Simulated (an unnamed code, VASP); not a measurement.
# Cross-check of SnS2 (Berndtite-2T) between VASP and the unnamed code, part 2 of 2

Aim: how closely do two programs agree when they are given the same cell, functional and k mesh? The cell is taken from a series of runs on this material, whose earlier steps may have relaxed, scaled, displaced or heated it; both programs get it as it stands.

VASP 6.6.1 and the unnamed code.

So far: Set-up; VASP: relaxation of cell and atoms, PBEsol; the unnamed code: relaxation of cell and atoms, PBEsol; Side by side.

## (5) VASP: zone-centre phonons, PBEsol

Level of this step: PBEsol; plane waves and PAW (Sn_d, S) (VASP).

Second derivatives magnify differences that forces hide, and they need a tight electronic threshold.

INCAR reads:

```
SYSTEM = SnS2
PREC = Accurate
ENCUT = 500
EDIFF = 1E-08
NELM = 120
ISMEAR = 0
SIGMA = 0.01
LREAL = .FALSE.
ALGO = Normal
GGA = PS
NBANDS = 19
LORBIT = 11
LWAVE = .FALSE.
LCHARG = .FALSE.
ISIF = 2
IBRION = 8
LASPH = .TRUE.
GGA_COMPAT = .FALSE.
EFERMI = MIDGAP
KPAR = 2
```

POSCAR reads:

```
SnS2
1.0
    3.6506139845      0.0000000000      0.0000000000
   -1.8253069922      3.1615244500      0.0000000000
    0.0000000000      0.0000000000      6.0688639087
Sn S
1 2
Direct
    0.0000000000      0.0000000000      0.0000000000
    0.3333333333      0.6666666667      0.2429435895
    0.6666666667      0.3333333333      0.7570564105
```

KPOINTS reads:

```
Automatic mesh
0
Gamma
9 9 4
0 0 0
```

PAW data sets: Sn_d and S (PBE family, release 64).

On the command line:

```
$ mpirun -np 2 vasp_std
```

Numbers of over 12 decimals in the logs are rounded to 6 here.

What it wrote:

```text
[banner, memory and clock lines left out]
running    2 mpi-ranks, on    1 nodes
[...]
[... a notice as in an earlier step ...]

 LDA part: xc-table for (Slater+PW92), standard interpolation
 POSCAR, INCAR and KPOINTS ok, starting setup
[...]
entering main loop
       N       E                     dE             d eps       ncg     rms          rms(c)
DAV:   1     0.201601791527E+03    0.20160E+03   -0.12315E+04  1673   0.158E+03
DAV:   2     0.886855723430E+01   -0.19273E+03   -0.18623E+03  1761   0.393E+02
DAV:   3    -0.138193328409E+02   -0.22688E+02   -0.22176E+02  2006   0.119E+02
DAV:   4    -0.147058806111E+02   -0.88655E+00   -0.88456E+00  1999   0.241E+01
[...]
DAV:  12    -0.142719112270E+02   -0.12791E-05   -0.22235E-06  2112   0.111E-02    0.119E-02
DAV:  13    -0.142719124390E+02   -0.12121E-05   -0.20804E-06  1814   0.950E-03    0.270E-03
DAV:  14    -0.142719124430E+02   -0.39527E-08   -0.98865E-08  2110   0.201E-03
   1 F= -.14271912E+02 E0= -.14271912E+02  d E =0.000000E+00
[...]
RMM:  11    -0.102622217476E+00   -0.41026E-07    0.39515E-07 13607   0.453E-05    0.908E-06
RMM:  12    -0.102622194747E+00    0.22728E-07    0.16306E-07 12757   0.289E-05    0.208E-06
RMM:  13    -0.102622195789E+00   -0.10421E-08    0.92721E-08 11122   0.248E-05    0.584E-07
 first order change of Fermi-energy  -0.37047E-04
 force on displaced ion       2 direction 1 :  -3.903  -0.001  -0.000
 Linear response progress:
  Degree of freedom:   4/  4
       N       E                     dE             d eps       ncg     rms          rms(c)
RMM:   1    -0.126012413928E+00   -0.12601E+00    0.57932E-03  3707   0.199E+00
RMM:   2    -0.123131526289E+00    0.28809E-02   -0.28396E-03  2976   0.323E-01    0.178E-01
RMM:   3    -0.123014326160E+00    0.11720E-03   -0.40037E-04  3175   0.106E-01    0.734E-02
RMM:   4    -0.123042635254E+00   -0.28309E-04   -0.59474E-05  3247   0.504E-02    0.315E-02
[...]
RMM:  13    -0.123083616520E+00   -0.47683E-08   -0.21002E-07  3446   0.234E-05    0.151E-06
RMM:  14    -0.123083617525E+00   -0.10049E-08   -0.20479E-07  3093   0.198E-05    0.255E-07
RMM:  15    -0.123083616338E+00    0.11875E-08   -0.29016E-07  2366   0.183E-05    0.937E-08
 first order change of Fermi-energy  -0.34863E+00
 force on displaced ion       2 direction 3 :  -0.000  -0.000  -9.876
 Linear response finished
```

OUTCAR, selected parts (step 5):

```text
  Total       -0.0319421     -0.0319421     -0.0325536     -0.0000000      0.0000000     -0.0000000
  in kB       -0.7306416     -0.7306416     -0.7446278     -0.0000000      0.0000000     -0.0000000
  external PRESSURE =      -0.7353037 kB  Pullay stress =       0.0000000 kB

 POSITION                                       TOTAL-FORCE (eV/Angst)
 -----------------------------------------------------------------------------------
      0.00000      0.00000      0.00000         0.000000      0.000000      0.000000
     -0.00000      2.10768      1.47439         0.000000     -0.000000     -0.003336
      1.82531      1.05384      4.59447        -0.000000      0.000000      0.003336
 -----------------------------------------------------------------------------------
    total drift:                                0.000000     -0.000000     -0.000000

[... 1 part as in an earlier step ...]

[... 1 further part left out ...]
```

Energies printed during the response cycles are not total energies of the cell.

## (6) the unnamed code: zone-centre phonons, PBEsol

The same cell, functional and mesh now go to the unnamed code, which takes its cutoff from its data sets.

The cell is taken from a series of runs on this material, whose earlier steps may have relaxed, scaled, displaced or heated it; both programs get it as it stands.

input.yaml reads:

```yaml
crystal:
  lattice:
    - [3.6506139845, 0.0, 0.0]
    - [-1.8253069922, 3.16152445, 0.0]
    - [0.0, 0.0, 6.0688639087]
  atoms:
    - { symbol: Sn, position: [0.0, 0.0, 0.0] }
    - { symbol: S, position: [0.3333333333, 0.6666666667, 0.2429435895] }
    - { symbol: S, position: [0.6666666667, 0.3333333333, 0.7570564105] }
kpoints:
  mp_grid: { grid: [9, 9, 4] }
hamiltonian:
  xc: pbesol
  pseudopotentials: { kind: nc, accuracy: standard }
scf:
  occupations: { method: fixed }
output:
  eigenvalues: true
phonons:
  method: dfpt
```

On the command line:

```
$ dft run input.yaml --threads 8 --pin off --max-ram 14336MiB --backend cpu --events-out ev --progress --plain --runs-dir out
```

What it wrote:

```text
[...]
Crystal: 3 atoms, lattice volume = 70.044 Å³
Basis set: ecut = 979.609905 eV, 4879 PW (Γ), exchange–correlation on 80×80×128 points (8 copies of the dense FFT grid, shifted against one another)
Bands: 17, of which v1, the nominal top of the filled ones, is band 13 counted from 1 (12 counted from 0)
Symmetry: 12 space group operations
k-points: 95 of 324 (irreducible under 2 space group operations, time reversal used)
[...]
ASR residual: 2.029e-4 → 0.000e0 eV/Å²; symmetrization residual: 1.737e-5 eV/Å²
  ASR residual per site (eV/Å²): 2.03e-4 1.80e-4 1.80e-4
  Γ frequencies (cm⁻¹): 0.00 0.00 0.00 200.00 200.00 203.50 203.50 303.96 339.25
  non-analytic LO–TO correction: not included (Born effective charges unavailable; polar crystals: no LO–TO splitting at Γ)
[key lines of the parts left out:]
SCF converged after 10 iterations
Free energy (F): -2741.255691 eV
Fermi energy:    6.062942 eV
```

Elapsed: 19 s, on 8 threads of Intel Xeon Platinum 8259CL at 2.50GHz (Skylake/Cascade Lake), shared host; peak memory 1.7 GiB.

## (7) Comparison

Both answers:

| quantity | unnamed code | VASP | difference |
| --- | --- | --- | --- |
| optical mode 1 to 2 (cm⁻¹) | 200.0 | 198.9 | +0.57 % |
| optical mode 3 to 4 (cm⁻¹) | 203.5 | 202.6 | +0.42 % |
| optical mode 5 (cm⁻¹) | 304.0 | 304.1 | -0.05 % |
| optical mode 6 (cm⁻¹) | 339.2 | 340.0 | -0.22 % |

Modes are paired by rising frequency, not by their patterns, so a pair may set unlike modes beside each other; they are those without the splitting of longitudinal modes.

## (8) Results

| Property | Result |
| --- | --- |
| difference in volume (relaxation of cell and atoms, PBEsol) | 0.21 % |
| r.m.s. difference of the optical zone-centre modes, each program's sorted by frequency (zone-centre phonons, PBEsol) | 0.88 cm⁻¹ |
| difference in optical mode 1 to 2 (zone-centre phonons, PBEsol) | +0.6 % |

The difference in volume is 0.21 % (relaxation of cell and atoms, PBEsol), within the 1.2 % picked in this series as the mark of a large difference, as far as the stopping tolerances let one tell. Among the rows given in per cent, the largest difference of the zone-centre phonons, PBEsol pair is in optical mode 1 to 2, +0.6 %. Such differences can come from data sets, numerical settings and the points named under the comparisons, not from the functional's error against experiment.

[Lines on the potential files, build, host, timing and source positions are cut from VASP's logs without a mark.]

[Logs are printed without paths, hosts, clocks, repeated set-up lines and the standing remarks that a program may print on its own settings, such as how far it seeks lower states.]

[Hosts, paths, dates, database ids (printed as entryN), source tags and the programs' standing remarks are cut or masked in the printed files.]

[VASP runs that did not converge can be left out without a line of their own.]
